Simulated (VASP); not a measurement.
**YN: molecular dynamics**

Wanted: temperature and structure of YN along a short trajectory. The start is a cell from a database of measured crystal structures.

Method: PBE; plane waves and PAW (Y_sv, N), in VASP 6.6.1.

Most raw output is cut from this account.

## (1) Set-up

Symmetry: Fm-3m, No. 225, cubic system. Conventional cell: a = 4.877 Å, b = 4.877 Å, c = 4.877 Å, α = 90.00°, β = 90.00°, γ = 90.00°. Nearest to Y lie 6 N at 2.44 Å. Nearest to N lie 6 Y at 2.44 Å. Farther neighbours and most contacts between anions are not listed.

## (2) Relax the host

The later steps need the crystal at this functional's own lattice; a raised cutoff keeps the stress reliable while the cell changes.

The input, INCAR:

```
SYSTEM = YN
PREC = Accurate
ENCUT = 520
EDIFF = 1E-06
NELM = 120
ISMEAR = 0
SIGMA = 0.1
LREAL = .FALSE.
ALGO = Normal
GGA = PE
NBANDS = 14
LORBIT = 11
LWAVE = .FALSE.
LCHARG = .FALSE.
KPAR = 4
IBRION = 2
NSW = 40
ISIF = 3
EDIFFG = -0.02
POTIM = 0.4
```

The input, POSCAR:

```
YN
1.0
    0.0000000000      2.4385000000      2.4385000000
    2.4385000000      0.0000000000      2.4385000000
    2.4385000000      2.4385000000      0.0000000000
Y N
1 1
Direct
    0.0000000000      0.0000000000      0.0000000000
    0.5000000000      0.5000000000      0.5000000000
```

The input, KPOINTS:

```
Automatic mesh
0
Gamma
7 7 7
0 0 0
```

Potentials, in the order of the species: Y_sv and N (PBE family, release 64).

Launch:

```console
$ mpirun -np 4 vasp_std
```

Elapsed: 29 s, on 4 MPI ranks of AMD EPYC 7R43, shared host; peak memory 0.58 GiB.

The gap is read on the k-mesh alone, so it is an upper bound where the band edges lie off the mesh. The run keeps the 48 symmetry operations of its start, so it cannot find a distortion of lower symmetry.

The steps of the relaxation:

```csv
step,energy less that of the first step (eV),largest force (eV/Å),pressure (GPa),volume (Å³)
1,0.0000,0.0000,2.85,29.00
2,-0.0021,0.0000,-1.96,29.87
3,-0.0044,0.0000,0.01,29.50
```

| conventional cell, symmetrised | before | after | change |
| --- | --- | --- | --- |
| a (Å) | 4.877 | 4.905 | +0.6 % |
| b (Å) | 4.877 | 4.905 | +0.6 % |
| c (Å) | 4.877 | 4.905 | +0.6 % |
| volume (Å³/atom) | 14.50 | 14.75 | +1.7 % |

The relaxed structure:

```cif
data_structure
_symmetry_space_group_name_H-M 'P 1'
_symmetry_Int_Tables_number 1
_cell_length_a 3.4683
_cell_length_b 3.4683
_cell_length_c 3.4683
_cell_angle_alpha 60.000
_cell_angle_beta 60.000
_cell_angle_gamma 60.000
_cell_volume 29.50
loop_
_atom_site_label
_atom_site_type_symbol
_atom_site_fract_x
_atom_site_fract_y
_atom_site_fract_z
_atom_site_occupancy
Y1 Y 0.00000 0.00000 0.00000 1
N2 N 0.50000 0.50000 0.50000 1
```

Numbers from this step:

| Property | Result |
| --- | --- |
| electronic cycles | 29 |
| electrons | 16 |
| free energy (TOTEN) | -18.23 eV |
| energy at zero smearing | -18.22 eV |
| Fermi energy | 4.240 eV |
| labelled metallic, from the levels on this mesh | no |
| gap on the k-mesh | 0.2970 eV |
| least direct gap on the k-mesh | 0.7209 eV |

The run ended after 3 ionic steps, 0.004 eV below its first step, once forces and stress met EDIFFG = -0.02.

## (3) Molecular dynamics

System of this step: YN. The structure is cubic, space group Fm-3m (No. 225). The conventional cell has a = 4.905 Å, b = 4.905 Å, c = 4.905 Å, α = 90.00°, β = 90.00°, γ = 90.00°. Nearest to Y lie 6 N at 2.45 Å. Nearest to N lie 6 Y at 2.45 Å. Farther neighbours and most contacts between anions are not listed.

Few k-points, a looser threshold and, at fixed cell, a modest cutoff make many steps affordable, at some cost in the accuracy of forces and more in that of pressure. The electronic smearing is set to the highest ionic temperature of the stage, and to no less than 300 K.

The input, INCAR:

```
SYSTEM = YN
PREC = Normal
ENCUT = 340
EDIFF = 1E-04
NELM = 120
ISMEAR = -1
SIGMA = 0.1551
LREAL = Auto
ALGO = VeryFast
GGA = PE
NBANDS = 120
LWAVE = .FALSE.
LCHARG = .FALSE.
NCORE = 4
IBRION = 0
NSW = 250
POTIM = 1
TEBEG = 1800
TEEND = 1800
ISYM = 0
ISIF = 2
NELMIN = 4
MAXMIX = 40
NBLOCK = 1
RANDOM_SEED = 532401 0 0
NWRITE = 1
MDALGO = 1
ANDERSEN_PROB = 0
```

The input, POSCAR:

```
YN
1.0
    0.0000000000      4.9049660814      4.9049660814
    4.9049660814      0.0000000000      4.9049660814
    7.3574491221      7.3574491221      0.0000000000
Y N
12 12
Direct
    0.0000000000      0.0000000000      0.0000000000
    0.0000000000      0.0000000000      0.3333333333
    0.0000000000      0.0000000000      0.6666666667
    0.0000000000      0.5000000000      0.0000000000
    0.0000000000      0.5000000000      0.3333333333
    0.0000000000      0.5000000000      0.6666666667
    0.5000000000      0.0000000000      0.0000000000
    0.5000000000      0.0000000000      0.3333333333
    0.5000000000      0.0000000000      0.6666666667
    0.5000000000      0.5000000000      0.0000000000
    0.5000000000      0.5000000000      0.3333333333
    0.5000000000      0.5000000000      0.6666666667
    0.2500000000      0.2500000000      0.1666666667
    0.2500000000      0.2500000000      0.5000000000
    0.2500000000      0.2500000000      0.8333333333
    0.2500000000      0.7500000000      0.1666666667
    0.2500000000      0.7500000000      0.5000000000
    0.2500000000      0.7500000000      0.8333333333
    0.7500000000      0.2500000000      0.1666666667
    0.7500000000      0.2500000000      0.5000000000
    0.7500000000      0.2500000000      0.8333333333
    0.7500000000      0.7500000000      0.1666666667
    0.7500000000      0.7500000000      0.5000000000
    0.7500000000      0.7500000000      0.8333333333
```

The input, KPOINTS:

```
Automatic mesh
0
Gamma
1 1 1
0 0 0
```

Launch:

```console
$ mpirun -np 4 vasp_gam
```

Elapsed: 22 min, on 4 MPI ranks; peak memory 0.43 GiB.

Rows from the run:

| time (fs) | T (K) | potential (meV/atom) | conserved (meV/atom) |
| --- | --- | --- | --- |
| 1.0 | 1800 | 0.0 | 0.00 |
| 18.0 | 1054 | 92.5 | 0.12 |
| 34.0 | 760 | 128.8 | 0.04 |
| 51.0 | 723 | 133.5 | 0.00 |
| 67.0 | 1119 | 84.3 | -0.02 |
| 84.0 | 1576 | 27.7 | -0.06 |
| 101.0 | 1236 | 69.8 | -0.09 |
| 117.0 | 1401 | 49.2 | -0.16 |
| 134.0 | 1195 | 74.8 | -0.17 |
| 150.0 | 1101 | 86.4 | -0.28 |
| 167.0 | 1138 | 81.7 | -0.30 |
| 184.0 | 1184 | 75.9 | -0.37 |
| 200.0 | 1364 | 53.6 | -0.42 |
| 217.0 | 1328 | 58.1 | -0.41 |
| 233.0 | 1045 | 93.0 | -0.43 |
| 250.0 | 1048 | 92.6 | -0.51 |

Mean square displacement at the end: Y 0.045 Å², N 0.11 Å².

Positions (Å) and forces (eV/Å) at 250.0 fs:

```xyz
24
Lattice="0.000 4.905 4.905 4.905 0.000 4.905 7.357 7.357 0.000" Properties=species:S:1:pos:R:3:forces:R:3 pbc="T T T"
Y     4.931    4.816    9.691    0.680    1.469    0.839
Y     7.452    2.589    4.941   -0.805   -0.002    0.157
Y     5.036    5.145    0.199   -2.270   -2.614   -1.240
Y     9.805    7.370    2.559    0.136   -0.590   -2.670
Y     5.105    7.397    7.056   -1.222   -0.449    3.294
Y     7.309    9.641    7.431    0.711    3.029   -0.006
Y     7.366    9.735    2.392   -0.431    0.458   -0.859
Y     7.347    4.976    7.320   -1.261   -0.995   -0.789
Y     9.769    7.506    7.481    1.205   -1.211   -0.008
Y     2.421    2.398    4.763    1.179    1.422    0.419
Y     4.730    4.842    4.912    1.569    0.019   -0.626
Y     7.605    7.417    4.758   -6.627   -0.765    1.298
N     2.217    2.279    2.454    0.649   -0.344    0.536
N     4.527    4.744    2.572    2.227   -0.593   -0.406
N     7.191    7.251    2.690   -0.076   -0.262   -1.346
N     4.711    2.487    5.011   -0.331   -1.631    0.294
N     7.070    4.918    4.955    0.271   -1.269    0.609
N     9.547    7.243    5.039    4.485    1.272    0.353
N     2.186    4.638    5.089    0.506    0.211    0.143
N     4.896    7.167    5.017   -1.688    0.466   -1.096
N     7.139    9.825    5.070    1.518   -0.787    0.156
N     4.738    4.631    7.462   -0.424    0.909    0.252
N     7.381    7.137    7.501   -0.966    1.661    0.609
N     9.454    9.622    7.666    0.977    0.588    0.093
```

Numbers from this step:

```
electronic cycles                          : 1274
electrons                                  : 192
mean temperature over the second half      : 1197 K
mean potential energy over the second half : -8.879 eV/atom
drift of conserved energy                  : -2.657 meV/atom/ps
```

Second half of the stage. Pair distribution g(r) against r; read off at these points:

```
r (Å)    Y-Y      Y-N     N-N
1.750      0        0       0
2.000      0    0.150       0
2.250      0     4.08       0
2.500      0     3.25       0
2.750      0     1.56       0
3.000      0    0.337   0.206
3.250   2.26  0.00833    2.61
3.386   6.33   0.0120    4.38
3.500   5.77    0.006    5.32
3.750  0.882    0.354    1.29
4.000      0    0.841  0.0553
4.250      0     1.60  6.7e-4
4.500  0.028     1.14   0.141
4.750  0.854    0.120   0.909
4.843   1.43    0.103    1.25
5.000   1.15    0.468    1.14
5.250  0.187     2.20   0.164
5.443      0     3.02   0.106
5.500      0     2.83   0.172
5.750   1.30     1.66    1.36
```

From every step, with the plain mean of all displacements taken off; figures from the saved frames alone differ a little. Mean square displacement against time:

| time (fs) | Y (Å²) | N (Å²) |
| --- | --- | --- |
| 10 | 0.00610 | 0.0207 |
| 20 | 0.0224 | 0.0527 |
| 30 | 0.0441 | 0.0654 |
| 40 | 0.0647 | 0.065 |
| 50 | 0.0762 | 0.0580 |
| 60 | 0.0755 | 0.0566 |
| 70 | 0.0669 | 0.0633 |
| 80 | 0.058 | 0.0637 |
| 90 | 0.0528 | 0.0679 |
| 100 | 0.0495 | 0.0802 |
| 110 | 0.0452 | 0.0753 |
| 120 | 0.0435 | 0.0625 |
| 130 | 0.0464 | 0.0625 |
| 140 | 0.0511 | 0.0715 |
| 150 | 0.0526 | 0.0842 |
| 160 | 0.0508 | 0.0864 |
| 170 | 0.0498 | 0.0721 |
| 180 | 0.0525 | 0.0621 |
| 190 | 0.0561 | 0.0599 |
| 200 | 0.0562 | 0.0571 |
| 210 | 0.0547 | 0.0686 |
| 220 | 0.0558 | 0.0903 |
| 230 | 0.0611 | 0.0936 |
| 240 | 0.0678 | 0.0722 |

## (4) Molecular dynamics, bad settings

The input, INCAR:

```
SYSTEM = YN
PREC = Normal
ENCUT = 120
EDIFF = 1E-04
NELM = 60
ISMEAR = -1
SIGMA = 0.1551
LREAL = Auto
ALGO = Fast
GGA = PE
NBANDS = 120
LWAVE = .FALSE.
LCHARG = .FALSE.
NCORE = 4
IBRION = 0
NSW = 30
POTIM = 1
TEBEG = 600
MDALGO = 1
ANDERSEN_PROB = 0
ISYM = 0
NWRITE = 1
```

POSCAR is that of step 3.

KPOINTS is that of step 3.

Launch:

```console
$ mpirun -np 4 vasp_gam
```

The job ended after 46 s (4 MPI ranks; peak memory 0.33 GiB; 3 min of CPU time).

The fault in the input: cutoff far too low. The run ended without an error.

## (5) Summary of results

- stage 1 (nve, from 1800 K): mean temperature over the second half 1197 K

**Reading.** Over the second half of the last stage the temperature averages 1197 K (no thermostat; its first frame stands at 1800 K). The stage lasts 249 fs, and over its second half the mean square displacements average 0.055 Å² for Y and 0.073 Å² for N. In the last stage all atoms vibrate about fixed places. The run is short and the cell small, so averages carry sampling noise and a crystal can overheat past its melting point. Pair distances beyond half the cell's width count periodic images.

[Lines on the potential files, build, host, timing and source positions are cut from VASP's logs without a mark.]

[Logs are printed without paths, hosts, clocks, repeated set-up lines and the standing remarks that a program may print on its own settings, such as how far it seeks lower states.]

[Hosts, paths, dates, database ids (printed as entryN), source tags and the programs' standing remarks are cut or masked in the printed files.]

[Runs that stopped without an error message from VASP are left out.]
